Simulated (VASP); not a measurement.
The system is CeZn2Ni.

```
CELL_PARAMETERS angstrom
3.86439 0.00000 0.00000
0.00000 3.86439 0.00000
0.00000 0.00000 4.91927
ATOMIC_POSITIONS crystal
Ce 0.00000 0.00000 0.00000
Zn 0.00000 0.50000 0.50000
Zn 0.50000 0.00000 0.50000
Ni 0.50000 0.50000 0.00000
```

The cell comes from a database or a generator and needn't be the stable form of this composition.

| Quantity | Value |
| --- | --- |
| Program | VASP 6.6.1 |
| Task | relaxation of cell and atoms |
| Functional | PBEsol |
| Potentials or basis | VASP PAW PBE potentials, release 64 (Ce, Zn, Ni) |
| Cutoff | 600 eV |
| k mesh | 5 × 5 × 5 |
| Occupations | fermi-dirac, width 0.05 eV |
| Spin | collinear spin, ferromagnetic start |
| Starting moments | [1.0, 0.0, 0.0, 1.0] μB |

At the start: pressure -4.0 GPa; volume 18.37 Å³/atom.

Problem. How do energy, volume and symmetry change on relaxing?

Solution. Over 3 steps the energy falls by 12.0 meV/atom and the volume is 17.45 Å³/atom (-5.0 %); space group P4/mmm (No. 123, to 0.05 Å); moment 0.00 μB per cell.

The path:
| step | energy change (eV) | largest force (eV/Å) | pressure (GPa) | volume (Å³) |
| --- | --- | --- | --- | --- |
| 1 | 0.0000 | 0.0000 | -4.01 | 73.46 |
| 2 | -0.0433 | 0.0000 | 1.41 | 68.68 |
| 3 | -0.0481 | 0.0000 | 0.03 | 69.78 |

Final structure:
```
Ce Zn Ni
1.0
     3.79479    0.00000    0.00000
     0.00000    3.79479    0.00000
     0.00000    0.00000    4.84584
Ce Zn Ni
1 2 1
Cartesian
  0.0000 0.0000 0.0000
  0.0000 1.8974 2.4229
  1.8974 0.0000 2.4229
  1.8974 1.8974 0.0000
```

Caveat: the magnetic or orbital state may not be the lowest; the PAW data sets were made with another functional, which shifts forces and pressure a little; without U or exact exchange the f levels are misplaced, which can close gaps and shift moments and volumes.

Cost: the PBEsol cell relaxation behind this (4 atoms in its input) took 3.2 min of wall time on one MPI rank of Intel Xeon 6975P-C (Granite Rapids). Command: `mpirun -np 1 vasp_std > vasp.out`. The host was shared with other jobs.
